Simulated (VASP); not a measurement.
# CaMg (Pmmn) in VASP: a series of runs, part 2 of 2

VASP 6.6.1. The steps go on from the part before.

### Step 4. Single point, PBEsol

This run uses another cell than the first one, of 35.98 Å³/atom.

INCAR reads:

```
  PREC = Accurate
  ENCUT = 520
  EDIFF = 1E-7
  ISMEAR = 1
  SIGMA = 0.05
  LREAL = False
  LASPH = True
  NELM = 80
  ALGO = Normal
  ISIF = 2
  LWAVE = False
  LCHARG = True
  GGA = PS
  LELF = True
  LVHAR = True
  NBANDS = 20
```

KPOINTS reads:

```
Automatic mesh
0
Gamma
  6 4 4
```

POSCAR reads:

```
CaMg
1.0
    3.8348022841      0.0000000000      0.0000000000
    0.0000000000      6.0332315919      0.0000000000
    0.0000000000      0.0000000000      6.2198809848
Ca Mg
2 2
Direct
    0.0000000000      0.0000000000      0.0932200000
    0.5000000000      0.5000000000      0.9067800000
    0.5000000000      0.0000000000      0.5849700000
    0.0000000000      0.5000000000      0.4150300000
```

Potentials or basis: VASP PAW PBE potentials, release 64 (Ca_sv, Mg).

Launch:

```
$ cat potpaw_PBE.64/Ca_sv/POTCAR potpaw_PBE.64/Mg/POTCAR > POTCAR
$ mpirun -np 1 vasp_std > vasp.out
```

OUTCAR:

```text
PREC = Accurate
   ENCUT = 520
   EDIFF = 1E-7
   ISMEAR = 1
   LREAL = False
   LASPH = True
   NELM = 80
   ISIF = 2
   GGA = PS

 ion  position               nearest neighbor table
   1  0.000  0.000  0.093-
   2  0.500  0.500  0.907-
   3  0.500  0.000  0.585-
   4  0.000  0.500  0.415-

  LATTYP: Found a simple orthorhombic cell.
 ALAT       =     3.8348022841
 B/A-ratio  =     1.5732836128
 C/A-ratio  =     1.6219561073

  Lattice vectors:

 A1 = (   3.8348022841,   0.0000000000,   0.0000000000)
 A2 = (   0.0000000000,   6.0332315919,   0.0000000000)
 A3 = (   0.0000000000,   0.0000000000,   6.2198809848)

Analysis of symmetry for initial positions (statically):
=====================================================================
 Subroutine PRICEL returns:
 Original cell was already a primitive cell.

 Routine SETGRP: Setting up the symmetry group for a
 simple orthorhombic supercell.

 Subroutine GETGRP returns: Found  8 space group operations
 (whereof  4 operations were pure point group operations)
 out of a pool of  8 trial point group operations.

The static configuration has the point symmetry C_2v.
 The point group associated with its full space group is D_2h.

Analysis of symmetry for dynamics (positions and initial velocities):
=====================================================================
 Subroutine PRICEL returns:
 Original cell was already a primitive cell.

 Routine SETGRP: Setting up the symmetry group for a
 simple orthorhombic supercell.

 Subroutine GETGRP returns: Found  8 space group operations
 (whereof  4 operations were pure point group operations)
 out of a pool of  8 trial point group operations.

[... 118 lines left out ...]
   EMIN   =  10.00;   EMAX   =-10.00  energy-range for DOS
   EFERMI =   0.00;   METHOD = LEGACY
   ISMEAR =     1;   SIGMA  =   0.05  broadening in eV -4-tet -1-fermi 0-gaus
   EFERMI_NEDOS =   21; number of points for ismear=-14 and -15
   IALGO  =     38    algorithm
   IMIX   =      4    mixing-type and parameters
     AMIX     =   0.40;   BMIX     =  1.00
     AMIX_MAG =   1.60;   BMIX_MAG =  1.00
  volume/ion in A,a.u.               =      35.98       242.78
  Fermi-wavevector in a.u.,A,eV,Ry     =   0.901129  1.702887 11.048383  0.812033
  Thomas-Fermi vector in A             =   2.024172
   LORBIT       =      0    0 simple, 1 ext, 2 COOP (PROOUT), +10 PAW based schemes
   GGA     = PS    functional components
   LHFCALC =     F    Hartree Fock is set to
   AEXX    =    0.0000 exact exchange contribution
   IVDW    =     0    specifies the selected vdW correction
   LEPSILON=     F    determine dielectric tensor
   LRPA    =     F    only Hartree local field effects (RPA)
 non-spin polarized calculation
 Methfessel and Paxton  Order N= 1 SIGMA  =   0.05
  energy-cutoff  :      520.00
  volume of cell :      143.90
 maximum number of plane-waves:      3898
 NGX is ok and might be reduce to    30
   NGX = 15   NGY = 23   NGZ = 23

 number of electron      24.0000001 magnetization

 Free energy of the ion-electron system (eV)
  ---------------------------------------------------
  ext. energy  EPLUGINS =         0.00000000
  ---------------------------------------------------
  free energy    TOTEN  =        -7.39056403 eV

  energy without entropy =       -7.39083499  energy(sigma->0) =       -7.39065435

 E-fermi :   1.6133     XC(G=0):  -7.7838

 val. band max:        1.5927644588   @ k =   0.3333   0.2500   0.0000
 cond. band min:       1.6294459549   @ k =   0.1667   0.0000   0.5000
 fundamental gap:      0.0366814962
 Fermi energy:         1.6132930455

 k-point     1 :       0.0000    0.0000    0.0000
  band No.  band energies     occupation
      1     -40.0785      2.00000
      2     -40.0627      2.00000
      3     -21.2294      2.00000
      4     -21.1367      2.00000
      5     -21.1362      2.00000
      6     -21.1127      2.00000
[... 541 lines left out ...]
     19       4.0023      0.00000
     20       4.0023      0.00000

 [... further k-points ...]

------------------------ aborting loop because EDIFF is reached ----------------------------------------

  FORCE on cell =-STRESS in cart. coord.  units (eV):
  Direction    XX          YY          ZZ          XY          YZ          ZX
  --------------------------------------------------------------------------------------
  -------------------------------------------------------------------------------------
  Total       -2.0510454     -2.4401498     -2.5209444      0.0000000      0.0000000      0.0000000
  in kB      -22.8355145    -27.1676463    -28.0671811      0.0000000      0.0000000      0.0000000
  external PRESSURE =     -26.0234473 kB  Pullay stress =       0.0000000 kB

 VOLUME and BASIS-vectors are now :
 -----------------------------------------------------------------------------
  energy-cutoff  :      520.00
  volume of cell :      143.90
      direct lattice vectors                 reciprocal lattice vectors
     3.834802284  0.000000000  0.000000000     0.260769637  0.000000000  0.000000000
     0.000000000  6.033231592  0.000000000     0.000000000  0.165748651  0.000000000
     0.000000000  0.000000000  6.219880985     0.000000000  0.000000000  0.160774780

 POSITION                                       TOTAL-FORCE (eV/Angst)
 -----------------------------------------------------------------------------------
      0.00000      0.00000      0.57982         0.000000      0.000000      0.038145
      1.91740      3.01662      5.64006         0.000000      0.000000     -0.038145
      1.91740      0.00000      3.63844         0.000000      0.000000      0.079781
      0.00000      3.01662      2.58144         0.000000      0.000000     -0.079781
 -----------------------------------------------------------------------------------
    total drift:                                0.000000      0.000000     -0.000000

  FREE ENERGIE OF THE ION-ELECTRON SYSTEM (eV)
  ---------------------------------------------------
  free  energy   TOTEN  =        -7.3905640288 eV

  energy  without entropy=       -7.3908349875  energy(sigma->0) =       -7.39065435
```

OSZICAR:

```text
N       E                     dE             d eps       ncg     rms          rms(c)
DAV:   1     0.161630923078E+03    0.16163E+03   -0.10132E+04  1440   0.986E+02
DAV:   2     0.289863427193E+01   -0.15873E+03   -0.15625E+03  1564   0.278E+02
DAV:   3    -0.713076040380E+01   -0.10029E+02   -0.98549E+01  2668   0.475E+01
DAV:   4    -0.760799548090E+01   -0.47724E+00   -0.47598E+00  1932   0.107E+01
DAV:   5    -0.763605159564E+01   -0.28056E-01   -0.28022E-01  2288   0.188E+00    0.345E+00
DAV:   6    -0.740656695401E+01    0.22948E+00   -0.86520E-01  1808   0.289E+00    0.217E+00
DAV:   7    -0.739454719118E+01    0.12020E-01   -0.12234E-01  1964   0.161E+00    0.103E+00
DAV:   8    -0.739062852358E+01    0.39187E-02   -0.20159E-02  1896   0.117E+00    0.766E-02
DAV:   9    -0.739059032674E+01    0.38197E-04   -0.15346E-03  2168   0.262E-01    0.449E-02
DAV:  10    -0.739057250966E+01    0.17817E-04   -0.13081E-04  1912   0.867E-02    0.220E-02
DAV:  11    -0.739056266459E+01    0.98451E-05   -0.22334E-05  1748   0.360E-02    0.711E-03
DAV:  12    -0.739056403712E+01   -0.13725E-05   -0.20092E-06  1900   0.101E-02    0.911E-04
DAV:  13    -0.739056419178E+01   -0.15466E-06   -0.17825E-07  1256   0.339E-03    0.629E-04
DAV:  14    -0.739056402276E+01    0.16902E-06   -0.29506E-08   952   0.130E-03    0.970E-05
DAV:  15    -0.739056402883E+01   -0.60677E-08   -0.60833E-09   936   0.488E-04
   1 F= -.73905640E+01 E0= -.73906543E+01  d E =0.270959E-03
```

Run time: 43 s. Hardware: 1 thread of AMD EPYC 9R45 (Zen 5), shared host; peak memory 0.28 GiB.

Results:

| Quantity | Value |
| --- | --- |
| Free energy | -7.3906 eV |
| Pressure | -2.6 GPa |
| Largest force | 0.080 eV/Å |
| Band gap on the k mesh | zero (bands 12 and 13 overlap by 0.72 eV) |

Forces on the atoms (eV/Å):
```
Ca   0.000  0.000  0.038
Ca   0.000  0.000 -0.038
Mg   0.000  0.000  0.080
Mg   0.000  0.000 -0.080
```

Levels at points of the mesh, in eV from the Fermi level:
```csv
k point,band 8,band 9,band 10,band 11,band 12,band 13,band 14,band 15,band 16,band 17
"(0.00, 0.00, 0.00)",-22.69,-4.88,-1.56,-1.07,-0.64,-0.53,1.14,1.19,1.81,2.03
"(0.50, 0.00, 0.00)",-22.73,-2.33,-2.33,-0.10,-0.10,0.68,0.68,1.43,1.43,1.94
"(0.00, 0.50, 0.00)",-22.71,-3.82,-3.82,-0.36,-0.36,0.02,0.02,1.67,1.67,2.88
"(0.50, 0.50, 0.00)",-22.73,-1.41,-1.41,-1.37,-1.37,0.44,0.44,1.22,1.22,1.75
"(0.00, 0.00, 0.50)",-22.69,-4.17,-3.42,-0.68,-0.38,-0.17,0.80,1.51,1.83,2.63
"(0.50, 0.00, 0.50)",-22.73,-1.96,-1.96,-0.86,-0.86,0.75,0.75,1.48,1.48,1.78
"(0.00, 0.50, 0.50)",-22.71,-3.23,-3.23,-2.26,-2.26,1.41,1.41,1.72,1.72,2.76
"(0.50, 0.50, 0.50)",-22.73,-1.39,-1.39,-0.61,-0.61,-0.07,-0.07,0.07,0.07,2.39
```

Caveat: the PAW data sets were made with another functional, which shifts forces and pressure a little.

### Step 5. Overview

| cell | gap on the mesh (eV) | pressure (GPa) | largest force (eV/Å) |
| --- | --- | --- | --- |
| a = 3.741, b = 5.886, c = 6.068 Å, 4 atoms | none | -1.5 | 0.07 |
| a = 3.789, b = 5.961, c = 6.145 Å, 4 atoms | none | -2.1 | 0.08 |
| a = 3.835, b = 6.033, c = 6.220 Å, 4 atoms | none | -2.6 | 0.08 |

Alike in all rows: task single point; level PBEsol; potentials or basis VASP PAW PBE potentials, release 64 (Ca_sv, Mg); no spin polarisation; k mesh 6 × 4 × 4; cutoff (eV) 520; smearing methfessel-paxton 0.05 eV.

Caveats: the PAW data sets were made with another functional, which shifts forces and pressure a little.

Absolute energies hang on the potentials; compare differences alone.
